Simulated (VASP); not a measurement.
# KPtO3 (Pm-3m) in VASP: a series of runs

Runs on KPtO3. Level: PBEsol. Tasks: single point.

Everything below comes from runs of VASP 6.6.1. Logs are shortened: lines on timing, memory, paths and dates and some standing lists are left out, and cuts for length are marked.

## 1. The cell of the first run

The structure is cubic, space group Pm-3m (No. 221). The conventional cell has a = 4.113 Å, b = 4.113 Å, c = 4.113 Å, α = 90.00°, β = 90.00°, γ = 90.00°. K (site symmetry m-3m) has 12 O at 2.91 Å and 8 Pt at 3.56 Å within 3.8 Å. Within 2.7 Å of Pt (site symmetry m-3m) lie 6 O at 2.06 Å. Within 2.7 Å of O (site symmetry 4/mmm) lie 2 Pt at 2.06 Å.

## 2. Single point, PBEsol

INCAR

```
SYSTEM = KPtO3
PREC = Accurate ; ENCUT = 520
EDIFF = 1E-6 ; ISMEAR = 1
SIGMA = 0.1 ; LREAL = .FALSE.
LASPH = .TRUE. ; NELM = 60
ALGO = Normal ; ISIF = 2
LWAVE = .FALSE. ; LCHARG = .FALSE.
GGA = PS ; NBANDS = 26
```

KPOINTS

```
Automatic mesh
0
G
  6 6 6
  0 0 0
```

POSCAR

```
KPtO3
1.0
    4.1127573986      0.0000000000      0.0000000000
    0.0000000000      4.1127573986      0.0000000000
    0.0000000000      0.0000000000      4.1127573986
K Pt O
1 1 3
Direct
    0.5000000000      0.5000000000      0.5000000000
    0.0000000000      0.0000000000      0.0000000000
    0.0000000000      0.5000000000      0.0000000000
    0.5000000000      0.0000000000      0.0000000000
    0.0000000000      0.0000000000      0.5000000000
```

Potentials or basis: VASP PAW PBE potentials, release 64 (K_sv, Pt, O).

Started as:

```bash
> cat potpaw_PBE.64/K_sv/POTCAR potpaw_PBE.64/Pt/POTCAR potpaw_PBE.64/O/POTCAR > POTCAR
> mpirun -np 1 vasp_std > vasp.out
```

OUTCAR:

```text
SYSTEM = KPtO3
   PREC = Accurate
   ENCUT = 520
   EDIFF = 1E-6
   ISMEAR = 1
   LREAL = .FALSE.
   LASPH = .TRUE.
   NELM = 60
   ISIF = 2
   GGA = PS

 ion  position               nearest neighbor table
   1  0.500  0.500  0.500-   2 3.56   2 3.56   2 3.56   2 3.56   2 3.56   2 3.56   2 3.56   2 3.56

   2  0.000  0.000  0.000-   3 2.06   4 2.06   5 2.06   5 2.06   3 2.06   4 2.06   1 3.56   1 3.56
                             1 3.56   1 3.56   1 3.56   1 3.56   1 3.56   1 3.56
   3  0.000  0.500  0.000-   2 2.06   2 2.06
   4  0.500  0.000  0.000-   2 2.06   2 2.06
   5  0.000  0.000  0.500-   2 2.06   2 2.06

  LATTYP: Found a simple cubic cell.
 ALAT       =     4.1127573986

  Lattice vectors:

 A1 = (   4.1127573986,   0.0000000000,   0.0000000000)
 A2 = (   0.0000000000,   4.1127573986,   0.0000000000)
 A3 = (   0.0000000000,   0.0000000000,   4.1127573986)

Analysis of symmetry for initial positions (statically):
=====================================================================
 Subroutine PRICEL returns:
 Original cell was already a primitive cell.

 Routine SETGRP: Setting up the symmetry group for a
 simple cubic supercell.

 Subroutine GETGRP returns: Found 48 space group operations
 (whereof 48 operations were pure point group operations)
 out of a pool of 48 trial point group operations.

The static configuration has the point symmetry O_h .

Analysis of symmetry for dynamics (positions and initial velocities):
=====================================================================
 Subroutine PRICEL returns:
 Original cell was already a primitive cell.

 Routine SETGRP: Setting up the symmetry group for a
 simple cubic supercell.

 Subroutine GETGRP returns: Found 48 space group operations
 (whereof 48 operations were pure point group operations)
 out of a pool of 48 trial point group operations.

The dynamic configuration has the point symmetry O_h .

 Subroutine INISYM returns: Found 48 space group operations
 (whereof 48 operations are pure point group operations),
 and found     1 'primitive' translations

----------------------------------------------------------------------------------------

                                     Primitive cell

  volume of cell :      69.5664

  direct lattice vectors                    reciprocal lattice vectors
     4.112757399  0.000000000  0.000000000     0.243145876  0.000000000  0.000000000
     0.000000000  4.112757399  0.000000000     0.000000000  0.243145876  0.000000000
     0.000000000  0.000000000  4.112757399     0.000000000  0.000000000  0.243145876

  length of vectors
     4.112757399  4.112757399  4.112757399     0.243145876  0.243145876  0.243145876

  position of ions in fractional coordinates (direct lattice)
     0.500000000  0.500000000  0.500000000
     0.000000000  0.000000000  0.000000000
     0.000000000  0.500000000  0.000000000
     0.500000000  0.000000000  0.000000000
     0.000000000  0.000000000  0.500000000

  ion indices of the primitive-cell ions
   primitive index   ion index
                 1           1
                 2           2
                 3           3
                 4           4
                 5           5

----------------------------------------------------------------------------------------

 KPOINTS: Automatic mesh

Automatic generation of k-mesh.
 Grid dimensions read from file:
 generate k-points for:    6    6    6

 Generating k-lattice:

  Cartesian coordinates                     Fractional coordinates (reciprocal lattice)
     0.040524313  0.000000000  0.000000000     0.166666667  0.000000000  0.000000000
     0.000000000  0.040524313  0.000000000     0.000000000  0.166666667  0.000000000
     0.000000000  0.000000000  0.040524313     0.000000000  0.000000000  0.166666667

  Length of vectors
     0.040524313  0.040524313  0.040524313

  Shift w.r.t. Gamma in fractional coordinates (k-lattice)
     0.000000000  0.000000000  0.000000000

 Subroutine IBZKPT returns following result:
 ===========================================

 Found     20 irreducible k-points:

 Following reciprocal coordinates:
            Coordinates               Weight
  0.000000  0.000000  0.000000      1.000000
  0.166667  0.000000  0.000000      6.000000
  0.333333  0.000000  0.000000      6.000000
  0.500000  0.000000  0.000000      3.000000
  0.166667  0.166667  0.000000     12.000000
  0.333333  0.166667  0.000000     24.000000
[... 12 lines left out ...]
  0.500000  0.500000  0.333333      6.000000
  0.500000  0.500000  0.500000      1.000000
   k-points           NKPTS =     20   k-points in BZ     NKDIM =     20   number of bands    NBANDS=     26
   number of dos      NEDOS =    301   number of ions     NIONS =      5
   total plane-waves  NPLWV =  32768
   dimension x,y,z NGX =    32 NGY =   32 NGZ =   32
   dimension x,y,z NGXF=    64 NGYF=   64 NGZF=   64
   ions per type =               1   1   3
   NGX,Y,Z   is equivalent  to a cutoff of  12.94, 12.94, 12.94 a.u.
   NGXF,Y,Z  is equivalent  to a cutoff of  25.87, 25.87, 25.87 a.u.
 SYSTEM =  KPtO3
   PREC   = accura    normal or accurate (medium, high low for compatibility)
   ISTART =      0    job   : 0-new  1-cont  2-samecut
   ICHARG =      2    charge: 1-file 2-atom 10-const
   ISPIN  =      1    spin polarized calculation?
   LNONCOLLINEAR =      F non collinear calculations
   LSORBIT =      F    spin-orbit coupling
   LASPH  =      T    aspherical Exc in radial PAW
   ENCUT  =  520.0 eV  38.22 Ry    6.18 a.u.   7.65  7.65  7.65*2*pi/ulx,y,z
   NELM   =     60;   NELMIN=  2; NELMDL= -5     # of ELM steps
   EDIFF  = 0.1E-05   stopping-criterion for ELM
   LREAL  =      F    real-space projection
   EDIFFG = 0.1E-04   stopping-criterion for IOM
   NSW    =      0    number of steps for IOM
   IBRION =     -1    ionic relax: 0-MD 1-quasi-New 2-CG
   NFREE  =      0    steps in history (QN), initial steepest desc. (CG)
   ISIF   =      2    stress and relaxation
   ISYM   =      2    0-nonsym 1-usesym 2-fastsym
   POTIM  = 0.5000    time-step for ionic-motion
   TEBEG  =    0.0;   TEEND  =   0.0 temperature during run
   PSTRESS=    0.0 pullay stress
   NELECT =      37.0000    total number of electrons
   NUPDOWN=      -1.0000    fix difference up-down
   EMIN   =  10.00;   EMAX   =-10.00  energy-range for DOS
   EFERMI =   0.00;   METHOD = LEGACY
   ISMEAR =     1;   SIGMA  =   0.10  broadening in eV -4-tet -1-fermi 0-gaus
   EFERMI_NEDOS =   21; number of points for ismear=-14 and -15
   IALGO  =     38    algorithm
   IMIX   =      4    mixing-type and parameters
     AMIX     =   0.40;   BMIX     =  1.00
     AMIX_MAG =   1.60;   BMIX_MAG =  1.00
  volume/ion in A,a.u.               =      13.91        93.89
  Fermi-wavevector in a.u.,A,eV,Ry     =   1.326403  2.506539 23.937357  1.759346
  Thomas-Fermi vector in A             =   2.455793
   LORBIT       =      0    0 simple, 1 ext, 2 COOP (PROOUT), +10 PAW based schemes
   GGA     = PS    functional components
   LHFCALC =     F    Hartree Fock is set to
   AEXX    =    0.0000 exact exchange contribution
   IVDW    =     0    specifies the selected vdW correction
   LEPSILON=     F    determine dielectric tensor
   LRPA    =     F    only Hartree local field effects (RPA)
 non-spin polarized calculation
 Methfessel and Paxton  Order N= 1 SIGMA  =   0.10
  energy-cutoff  :      520.00
  volume of cell :       69.57
 maximum number of plane-waves:      1891
 NGX is ok and might be reduce to    32
   NGX = 15   NGY = 15   NGZ = 15

 number of electron      37.0000021 magnetization

 Free energy of the ion-electron system (eV)
  ---------------------------------------------------
  ext. energy  EPLUGINS =         0.00000000
  ---------------------------------------------------
  free energy    TOTEN  =       -26.49675680 eV

  energy without entropy =      -26.49764754  energy(sigma->0) =      -26.49705371

 E-fermi :   2.1975     XC(G=0): -10.6259

 val. band max:        2.1903108415   @ k =   0.3333   0.3333   0.3333
 cond. band min:       2.2320383239   @ k =   0.5000   0.1667   0.1667
 fundamental gap:      0.0417274825
 Fermi energy:         2.1975190980

 k-point     1 :       0.0000    0.0000    0.0000
  band No.  band energies     occupation
      1     -25.2237      2.00000
      2     -15.7419      2.00000
      3     -14.8950      2.00000
      4     -14.8950      2.00000
      5      -8.8140      2.00000
      6      -8.8140      2.00000
[... 18 lines left out ...]
     25      10.7324      0.00000
     26      12.5960      0.00000

 k-point     2 :       0.1667    0.0000    0.0000
  band No.  band energies     occupation
      1     -25.2198      2.00000
      2     -15.6781      2.00000
      3     -14.8910      2.00000
      4     -14.8491      2.00000
      5      -8.8056      2.00000
      6      -8.8056      2.00000
[... 18 lines left out ...]
     25      11.1214      0.00000
     26      12.5755      0.00000

 k-point     3 :       0.3333    0.0000    0.0000
  band No.  band energies     occupation
      1     -25.2119      2.00000
      2     -15.5809      2.00000
      3     -14.8832      2.00000
      4     -14.7040      2.00000
      5      -8.7886      2.00000
      6      -8.7886      2.00000
[... 18 lines left out ...]
     25      12.2654      0.00000
     26      12.5089      0.00000

 k-point     4 :       0.5000    0.0000    0.0000
  band No.  band energies     occupation
      1     -25.2080      2.00000
      2     -15.5491      2.00000
      3     -14.8790      2.00000
      4     -14.6011      2.00000
      5      -8.7800      2.00000
      6      -8.7800      2.00000
[... 18 lines left out ...]
     25      12.4416      0.00000
     26      12.7853      0.00000
[... 380 lines left out ...]
      1     -25.1911      2.00000
      2     -14.8531      2.00000
      3     -14.6585      2.00000
      4     -14.5993      2.00000
      5      -8.9421      2.00000
      6      -8.9158      2.00000
[... 18 lines left out ...]
     25      12.8627      0.00000
     26      12.9408      0.00000

 k-point    19 :       0.5000    0.5000    0.3333
  band No.  band energies     occupation
      1     -25.1884      2.00000
      2     -14.7438      2.00000
      3     -14.5907      2.00000
      4     -14.5907      2.00000
      5      -8.9532      2.00000
      6      -8.9532      2.00000
[... 18 lines left out ...]
     25      12.5869      0.00000
     26      13.3516      0.00000

 k-point    20 :       0.5000    0.5000    0.5000
  band No.  band energies     occupation
      1     -25.1858      2.00000
      2     -14.5765      2.00000
      3     -14.5765      2.00000
      4     -14.5765      2.00000
      5      -8.9967      2.00000
      6      -8.9967      2.00000
[... 18 lines left out ...]
     25      12.4346      0.00000
     26      13.7405      0.00000

------------------------ aborting loop because EDIFF is reached ----------------------------------------

  FORCE on cell =-STRESS in cart. coord.  units (eV):
  Direction    XX          YY          ZZ          XY          YZ          ZX
  --------------------------------------------------------------------------------------
  -------------------------------------------------------------------------------------
  Total       -5.2186833     -5.2186833     -5.2186833      0.0000000     -0.0000000      0.0000000
  in kB     -120.1910835   -120.1910835   -120.1910835      0.0000000     -0.0000000      0.0000000
  external PRESSURE =    -120.1910835 kB  Pullay stress =       0.0000000 kB

 VOLUME and BASIS-vectors are now :
 -----------------------------------------------------------------------------
  energy-cutoff  :      520.00
  volume of cell :       69.57
      direct lattice vectors                 reciprocal lattice vectors
     4.112757399  0.000000000  0.000000000     0.243145876  0.000000000  0.000000000
     0.000000000  4.112757399  0.000000000     0.000000000  0.243145876  0.000000000
     0.000000000  0.000000000  4.112757399     0.000000000  0.000000000  0.243145876

 POSITION                                       TOTAL-FORCE (eV/Angst)
 -----------------------------------------------------------------------------------
      2.05638      2.05638      2.05638         0.000000      0.000000      0.000000
      0.00000      0.00000      0.00000         0.000000      0.000000      0.000000
      0.00000      2.05638      0.00000         0.000000      0.000000      0.000000
      2.05638      0.00000      0.00000         0.000000      0.000000      0.000000
      0.00000      0.00000      2.05638         0.000000      0.000000      0.000000
 -----------------------------------------------------------------------------------
    total drift:                                0.000000      0.000000     -0.000000

  FREE ENERGIE OF THE ION-ELECTRON SYSTEM (eV)
  ---------------------------------------------------
  free  energy   TOTEN  =       -26.4967567982 eV

  energy  without entropy=      -26.4976475448  energy(sigma->0) =      -26.49705371
```

Wall time 36 s (1 thread of Intel Xeon 8259CL, shared host); peak memory 0.2 GiB.

Results:

| Item | Value |
| --- | --- |
| Free energy | -26.4968 eV |
| Pressure | -12.0 GPa |

Levels at points of the mesh, in eV from the Fermi level:
```tsv
k point	band 15	band 16	band 17	band 18	band 19	band 20	band 21	band 22
(0.00, 0.00, 0.00)	-1.44	-1.39	-1.39	-1.39	-1.26	-1.26	-1.26	4.40
(0.50, 0.00, 0.00)	-1.74	-1.44	-1.44	-1.44	0.12	0.12	1.32	8.09
(0.50, 0.50, 0.00)	-1.81	-0.55	-0.21	0.04	0.04	0.17	4.62	8.90
(0.50, 0.50, 0.50)	-0.52	-0.52	0.36	0.36	0.36	4.62	4.62	8.11
```

Caveat: the PAW data sets were made with another functional, which shifts forces and pressure a little; spin-orbit coupling is left out, which moves the levels of the heavy elements; an odd number of electrons without spin polarisation forces a metal; a magnetic or distorted state may lie lower.

## 3. Single point, PBEsol

This run uses another cell than the first one, of 14.24 Å³/atom, 1.024 times its volume.

INCAR

```
  ALGO = Normal
  EDIFF = 1E-6
  ENCUT = 520
  GGA = PS
  ISIF = 2
  ISMEAR = 1
  LASPH = T
  LCHARG = T
  LELF = T
  LREAL = F
  LVHAR = T
  LWAVE = F
  NBANDS = 26
  NELM = 60
  PREC = Accurate
  SIGMA = 0.1
```

KPOINTS

```
k-points
0
Gamma
  6 6 6
```

Changes to POSCAR since step 2:

```diff
@@ -2,5 +2,5 @@
 1.0
-    4.1127573986      0.0000000000      0.0000000000
-    0.0000000000      4.1127573986      0.0000000000
-    0.0000000000      0.0000000000      4.1127573986
+    4.1451426485      0.0000000000      0.0000000000
+    0.0000000000      4.1451426485      0.0000000000
+    0.0000000000      0.0000000000      4.1451426485
 K Pt O
```

Potentials or basis: VASP PAW PBE potentials, release 64 (K_sv, Pt, O).

Started as:

```bash
> cat potpaw_PBE.64/K_sv/POTCAR potpaw_PBE.64/Pt/POTCAR potpaw_PBE.64/O/POTCAR > POTCAR
> mpirun -np 1 vasp_std > vasp.out
```

OUTCAR:

```text
EDIFF = 1E-6
   ENCUT = 520
   GGA = PS
   ISIF = 2
   ISMEAR = 1
   LASPH = T
   LREAL = F
   NELM = 60
   PREC = Accurate

 ion  position               nearest neighbor table
   1  0.500  0.500  0.500-   2 3.59   2 3.59   2 3.59   2 3.59   2 3.59   2 3.59   2 3.59   2 3.59

   2  0.000  0.000  0.000-   3 2.07   4 2.07   5 2.07   5 2.07   3 2.07   4 2.07   1 3.59   1 3.59
                             1 3.59   1 3.59   1 3.59   1 3.59   1 3.59   1 3.59
   3  0.000  0.500  0.000-   2 2.07   2 2.07
[... 779 lines left out ...]
  --------------------------------------------------------------------------------------
  -------------------------------------------------------------------------------------
  Total       -6.2183980     -6.2183980     -6.2183980      0.0000000      0.0000000     -0.0000000
  in kB     -139.8848419   -139.8848419   -139.8848419      0.0000000      0.0000000     -0.0000000
  external PRESSURE =    -139.8848419 kB  Pullay stress =       0.0000000 kB

 VOLUME and BASIS-vectors are now :
 -----------------------------------------------------------------------------
  energy-cutoff  :      520.00
  volume of cell :       71.22
      direct lattice vectors                 reciprocal lattice vectors
     4.145142649  0.000000000  0.000000000     0.241246221  0.000000000  0.000000000
     0.000000000  4.145142649  0.000000000     0.000000000  0.241246221  0.000000000
     0.000000000  0.000000000  4.145142649     0.000000000  0.000000000  0.241246221

 POSITION                                       TOTAL-FORCE (eV/Angst)
 -----------------------------------------------------------------------------------
      2.07257      2.07257      2.07257         0.000000      0.000000      0.000000
      0.00000      0.00000      0.00000         0.000000      0.000000      0.000000
      0.00000      2.07257      0.00000         0.000000      0.000000      0.000000
      2.07257      0.00000      0.00000         0.000000      0.000000      0.000000
      0.00000      0.00000      2.07257         0.000000      0.000000      0.000000
 -----------------------------------------------------------------------------------
    total drift:                                0.000000      0.000000     -0.000000

  FREE ENERGIE OF THE ION-ELECTRON SYSTEM (eV)
  ---------------------------------------------------
  free  energy   TOTEN  =       -26.3639500078 eV

  energy  without entropy=      -26.3658570215  energy(sigma->0) =      -26.36458568
```

Wall time 38 s (1 thread of Intel Xeon 8259CL, shared host); peak memory 0.19 GiB.

Results:

```
Free energy : -26.3640 eV
Pressure    : -14.0 GPa
```

Caveat: the PAW data sets were made with another functional, which shifts forces and pressure a little; spin-orbit coupling is left out, which moves the levels of the heavy elements; an odd number of electrons without spin polarisation forces a metal; a magnetic or distorted state may lie lower.

## 4. Single point, PBEsol

This run uses another cell than the first one, of 14.58 Å³/atom, 1.048 times its volume.

INCAR

```
SYSTEM = KPtO3
PREC = Accurate
ENCUT = 520
EDIFF = 1E-7
ISMEAR = 1
SIGMA = 0.1
LREAL = .FALSE.
LASPH = .TRUE.
NELM = 60
ALGO = Normal
ISIF = 2
LWAVE = .FALSE.
LCHARG = .FALSE.
GGA = PS
NBANDS = 26
```

KPOINTS

```
regular mesh
0
G
  6 6 6
  0 0 0
```

Changes to POSCAR since step 3:

```diff
@@ -2,5 +2,5 @@
 1.0
-    4.1451426485      0.0000000000      0.0000000000
-    0.0000000000      4.1451426485      0.0000000000
-    0.0000000000      0.0000000000      4.1451426485
+    4.1770296143      0.0000000000      0.0000000000
+    0.0000000000      4.1770296143      0.0000000000
+    0.0000000000      0.0000000000      4.1770296143
 K Pt O
```

Started as:

```bash
> cat potpaw_PBE.64/K_sv/POTCAR potpaw_PBE.64/Pt/POTCAR potpaw_PBE.64/O/POTCAR > POTCAR
> mpirun -np 1 vasp_std > vasp.out
```

It took 39 s on 1 thread of Intel Xeon 8259CL, shared host; peak memory 0.19 GiB.

It converged, with:

```
Free energy : -26.2127 eV
Pressure    : -15.6 GPa
```

Levels at points of the mesh, in eV from the Fermi level:
| k point | band 16 | band 17 | band 18 | band 19 | band 20 | band 21 |
| --- | --- | --- | --- | --- | --- | --- |
| (0.00, 0.00, 0.00) | -1.24 | -1.24 | -1.24 | -1.14 | -1.14 | -1.14 |
| (0.50, 0.00, 0.00) | -1.48 | -1.29 | -1.29 | 0.13 | 0.13 | 1.11 |
| (0.50, 0.50, 0.00) | -0.46 | -0.33 | 0.06 | 0.06 | 0.15 | 4.30 |
| (0.50, 0.50, 0.50) | -0.43 | 0.33 | 0.33 | 0.33 | 4.30 | 4.30 |

Caveat: the PAW data sets were made with another functional, which shifts forces and pressure a little; spin-orbit coupling is left out, which moves the levels of the heavy elements; an odd number of electrons without spin polarisation forces a metal; a magnetic or distorted state may lie lower.

## 5. Summary

| cell | gap on the mesh (eV) | pressure (GPa) |
| --- | --- | --- |
| a = 4.113 Å, 5 atoms | none | -12.0 |
| a = 4.145 Å, 5 atoms | none | -14.0 |
| a = 4.177 Å, 5 atoms | none | -15.6 |

Alike in all rows: task single point; level PBEsol; potentials or basis VASP PAW PBE potentials, release 64 (K_sv, Pt, O); no spin polarisation; k mesh 6 × 6 × 6; cutoff (eV) 520; smearing methfessel-paxton 0.1 eV.

Caveats: the PAW data sets were made with another functional, which shifts forces and pressure a little; spin-orbit coupling is left out, which moves the levels of the heavy elements; an odd number of electrons without spin polarisation forces a metal; a magnetic or distorted state may lie lower.

Total energies depend on the potentials used, so only differences within one code and one set of settings carry meaning.
